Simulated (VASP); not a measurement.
## VASP 6.6.1, PBE single-point calculation, H3BrO (database structure)

INCAR

```
IBRION = -1
LCHARG = .TRUE.
NBANDS = 16
PREC = Accurate
LWAVE = .FALSE.
LASPH = .TRUE.
ISIF = 2
NSW = 0
SIGMA = 0.02
NELM = 120
LELF = .TRUE.
LREAL = .FALSE.
GGA = PE
ENCUT = 520
ISMEAR = -1
EDIFF = 1E-7
```

KPOINTS

```
KPOINTS created by Atomic Simulation Environment
0
Gamma
6 6 6
0 0 0
```

KPOINTS_OPT

```
special points
8
Reciprocal
0.0000000000 0.0000000000 0.0000000000 1
0.5000000000 0.5000000000 -0.5000000000 1
0.5000070176 0.3381438026 -0.6618479433 1
0.3381645156 -0.3381488891 -0.4999818270 1
0.0000096709 -0.0000018053 -0.4999895878 1
0.0000181698 -0.4190760437 -0.4190546723 1
0.4190857666 -0.0000025432 -0.5809148851 1
0.5000120077 -0.0000023371 -0.4999890561 1
```

POSCAR

```
H  Br O
 1.0000000000000000
     3.2155408143912250   -2.5217953716666051    0.1448882263195886
     3.2155408143912250    2.5217953716666051    0.1448882263195886
    -1.4173373105040488   -0.0000000000000000    3.8354469856215534
 H   Br  O
   3   1   1
Cartesian
  1.5224058529770188 -0.0000000000000000  1.4453463491324989
  2.1124572873616474 -0.8275331183950732  2.7515656501275232
  2.1124572873616474  0.8275331183950732  2.7515656501275232
 -1.3610316525397355 -0.0000000000000000  3.7964721856111527
  2.2243410999585289 -0.0000000000000000  2.1767744585812467
```

VASP ran with the recommended PBE PAW datasets (16 valence electrons in the cell).

Command

```
mpirun -np 1 vasp_std
```

From OUTCAR

```
k-points           NKPTS =     68   k-points in BZ     NKDIM =     68   number of bands    NBANDS=     16

   NELECT =      16.0000    total number of electrons

   dimension x,y,z NGX =    30 NGY =   30 NGZ =   30
   dimension x,y,z NGXF=    60 NGYF=   60 NGZF=   60

  energy-cutoff  :      520.00
  volume of cell :       63.24
      direct lattice vectors                 reciprocal lattice vectors
     3.215540814 -2.521795372  0.144888226     0.152948123 -0.198271440  0.056519900
     3.215540814  2.521795372  0.144888226     0.152948123  0.198271440  0.056519900
    -1.417337311  0.000000000  3.835446986    -0.011555567  0.000000000  0.256455602

 k-points in reciprocal lattice and weights: KPOINTS created by Atomic Simulation Env
   0.00000000  0.00000000  0.00000000       0.005
   0.16666667  0.00000000  0.00000000       0.019
   0.33333333  0.00000000  0.00000000       0.019
   0.50000000  0.00000000 -0.00000000       0.009
   0.16666667  0.16666667  0.00000000       0.009
   0.33333333  0.16666667  0.00000000       0.019
   0.50000000  0.16666667  0.00000000       0.019
  -0.33333333  0.16666667 -0.00000000       0.019
   ...

 E-fermi :  -0.5406

 k-point     1 :       0.0000    0.0000    0.0000
  band No.  band energies     occupation
      1     -22.9283      2.00000
      2     -13.9265      2.00000
      3      -9.9092      2.00000
      4      -9.9092      2.00000
      5      -5.0820      2.00000
      6      -1.5579      2.00000
      7      -1.5578      2.00000
      8      -1.0211      2.00000
      9       3.3906      0.00000
     10       7.0333      0.00000
     11       7.0336      0.00000
     12       8.4901      0.00000
     13       8.4902      0.00000
     14      11.5307      0.00000
     15      12.2290      0.00000
     16      13.4694      0.00000

 k-point     2 :       0.1667    0.0000    0.0000
  band No.  band energies     occupation
      1     -22.9208      2.00000
      2     -13.9607      2.00000
      3      -9.9003      2.00000
      4      -9.8221      2.00000
      5      -5.1100      2.00000
      6      -1.9745      2.00000
      7      -1.5960      2.00000
      8      -1.1179      2.00000
      9       4.0602      0.00000
     10       7.1814      0.00000
     11       7.3229      0.00000
     12       8.5768      0.00000
     13       8.6570      0.00000
     14      10.7993      0.00000
     15      12.0680      0.00000
     16      12.6611      0.00000

 k-point     3 :       0.3333    0.0000    0.0000
  band No.  band energies     occupation
      1     -22.9056      2.00000
      2     -14.0275      2.00000
      3      -9.8821      2.00000
      4      -9.6395      2.00000
      5      -5.1687      2.00000
      6      -2.7187      2.00000
      7      -1.6730      2.00000
      8      -1.1897      2.00000
      9       5.3213      0.00000
     10       7.6421      0.00000
     11       7.6439      0.00000
     12       8.6638      0.00000
     13       8.9572      0.00000
     14      10.0951      0.00000
     15      11.3908      0.00000
     16      12.4007      0.00000

 k-point     4 :       0.5000    0.0000   -0.0000
  band No.  band energies     occupation
      1     -22.8980      2.00000
      2     -14.0601      2.00000
      3      -9.8730      2.00000
      4      -9.5430      2.00000
      5      -5.2005      2.00000
      6      -3.0430      2.00000
      7      -1.7118      2.00000
      8      -1.2130      2.00000
      9       6.0028      0.00000
     10       7.7922      0.00000
     11       8.0865      0.00000
     12       8.6069      0.00000
     13       8.9458      0.00000
     14       9.5336      0.00000
     15      10.8587      0.00000
     16      12.9034      0.00000

 k-point     5 :       0.1667    0.1667    0.0000
  band No.  band energies     occupation
      1     -22.9168      2.00000
      2     -13.9356      2.00000
      3      -9.9483      2.00000
      4      -9.8028      2.00000
      5      -5.1363      2.00000
      6      -1.9861      2.00000
      7      -1.7022      2.00000
      8      -1.2188      2.00000
      9       4.2974      0.00000
     10       7.1045      0.00000
     11       7.8015      0.00000
     12       8.4134      0.00000
     13       8.5328      0.00000
     14      10.2321      0.00000
     15      11.5244      0.00000
     16      13.1709      0.00000

 k-point     6 :       0.3333    0.1667    0.0000
  band No.  band energies     occupation
      1     -22.9035      2.00000
      2     -13.9639      2.00000
      3      -9.9454      2.00000
      4      -9.7004      2.00000
      5      -5.2204      2.00000
      6      -2.5003      2.00000
      7      -1.7544      2.00000
      8      -1.2660      2.00000
      9       5.2229      0.00000
     10       6.9268      0.00000
     11       8.1290      0.00000
     12       8.4060      0.00000
     13       8.8960      0.00000
     14      10.0700      0.00000
     15      11.3992      0.00000
     16      12.8104      0.00000

 k-point     7 :       0.5000    0.1667    0.0000
  band No.  band energies     occupation
      1     -22.8943      2.00000
      2     -14.0159      2.00000
      3      -9.9271      2.00000
      4      -9.5809      2.00000
      5      -5.2821      2.00000
      6      -2.8356      2.00000
      7      -1.7638      2.00000
      8      -1.3182      2.00000
      9       6.2126      0.00000
     10       6.7865      0.00000
     11       8.0819      0.00000
     12       8.4480      0.00000
     13       9.1875      0.00000
     14      10.0357      0.00000
     15      10.9685      0.00000
     16      13.0236      0.00000

 k-point     8 :      -0.3333    0.1667   -0.0000
  band No.  band energies     occupation
      1     -22.8984      2.00000
      2     -14.0390      2.00000
      3      -9.9293      2.00000
      4      -9.5522      2.00000
      5      -5.2549      2.00000
      6      -2.7094      2.00000
      7      -1.7397      2.00000
      8      -1.3416      2.00000
      9       5.8467      0.00000
     10       7.4374      0.00000
     11       7.8188      0.00000
     12       8.6702      0.00000
     13       9.1502      0.00000
     14       9.5224      0.00000
     15      11.4387      0.00000
     16      12.7937      0.00000

 k-point     9 :      -0.1667    0.1667    0.0000
  band No.  band energies     occupation
      1     -22.9118      2.00000
      2     -14.0120      2.00000
      3      -9.9244      2.00000
      4      -9.6663      2.00000
      5      -5.1675      2.00000
      6      -2.2863      2.00000
      7      -1.6512      2.00000
      8      -1.2581      2.00000
      9       4.8124      0.00000
     10       7.3093      0.00000
     11       7.6985      0.00000
     12       8.5848      0.00000
     13       8.9515      0.00000
     14       9.9026      0.00000
     15      11.9857      0.00000
     16      13.5506      0.00000

 k-point    10 :       0.3333    0.3333    0.0000
  band No.  band energies     occupation
      1     -22.8942      2.00000
      2     -13.9106      2.00000
      3     -10.0261      2.00000
      4      -9.7081      2.00000
      5      -5.3509      2.00000
      6      -2.3065      2.00000
      7      -1.9425      2.00000
      8      -1.3457      2.00000
      9       5.2015      0.00000
     10       6.5427      0.00000
     11       8.0054      0.00000
     12       8.2638      0.00000
     13       9.7150      0.00000
     14       9.8959      0.00000
     15      11.5743      0.00000
     16      13.9949      0.00000

 k-point    11 :       0.5000    0.3333    0.0000
  band No.  band energies     occupation
      1     -22.8869      2.00000
      2     -13.9238      2.00000
      3     -10.0228      2.00000
      4      -9.6738      2.00000
      5      -5.4268      2.00000
      6      -2.3968      2.00000
      7      -1.9782      2.00000
      8      -1.3739      2.00000
      9       5.4419      0.00000
     10       6.4791      0.00000
     11       7.9518      0.00000
     12       8.2099      0.00000
     13       9.5181      0.00000
     14      10.5589      0.00000
     15      11.8720      0.00000
     16      13.7077      0.00000

 k-point    12 :      -0.3333    0.3333    0.0000
  band No.  band energies     occupation
      1     -22.8890      2.00000
      2     -13.9885      2.00000
      3      -9.9873      2.00000
      4      -9.5809      2.00000
      5      -5.3817      2.00000
      6      -2.5248      2.00000
      7      -1.9677      2.00000
      8      -1.3833      2.00000
      9       6.0089      0.00000
     10       6.7718      0.00000
     11       7.8120      0.00000
     12       8.2692      0.00000
     13       9.4889      0.00000
     14      10.7350      0.00000
     15      11.0285      0.00000
     16      12.6694      0.00000

 ...

  Total        0.7971438      1.0749446      1.0183273      0.0000000      0.0000000      0.1260055
  in kB       20.1960106     27.2342238     25.7997982      0.0000000      0.0000000      3.1924091
  external PRESSURE =      24.4100109 kB  Pullay stress =       0.0000000 kB

 POSITION                                       TOTAL-FORCE (eV/Angst)
 -----------------------------------------------------------------------------------
      1.52241      0.00000      1.44535        -0.289369      0.000000     -0.346126
      2.11246     -0.82753      2.75157        -0.020957     -0.376152      0.247702
      2.11246      0.82753      2.75157        -0.020957      0.376152      0.247702
     -1.36103      0.00000      3.79647         0.043929      0.000000     -0.020106
      2.22434      0.00000      2.17677         0.287354      0.000000     -0.129172
 -----------------------------------------------------------------------------------
    total drift:                                0.000645     -0.000000     -0.000030

  FREE ENERGIE OF THE ION-ELECTRON SYSTEM (eV)
  ---------------------------------------------------
  free  energy   TOTEN  =       -20.6370127825 eV

  energy  without entropy=      -20.6370127825  energy(sigma->0) =      -20.63701278
```

```yaml
gap_between_bands_v_and_c: 4.41 eV
least_direct_gap: 4.41 eV
pressure: 2.4 GPa
largest_force: 0.45 eV/Å
```

Band v is the last that the valence electrons fill when counted band by band, and c is the next.

The run took about 53 s on one core of a shared host (Intel Xeon Platinum 8488C) and held 0.25 GiB at most.
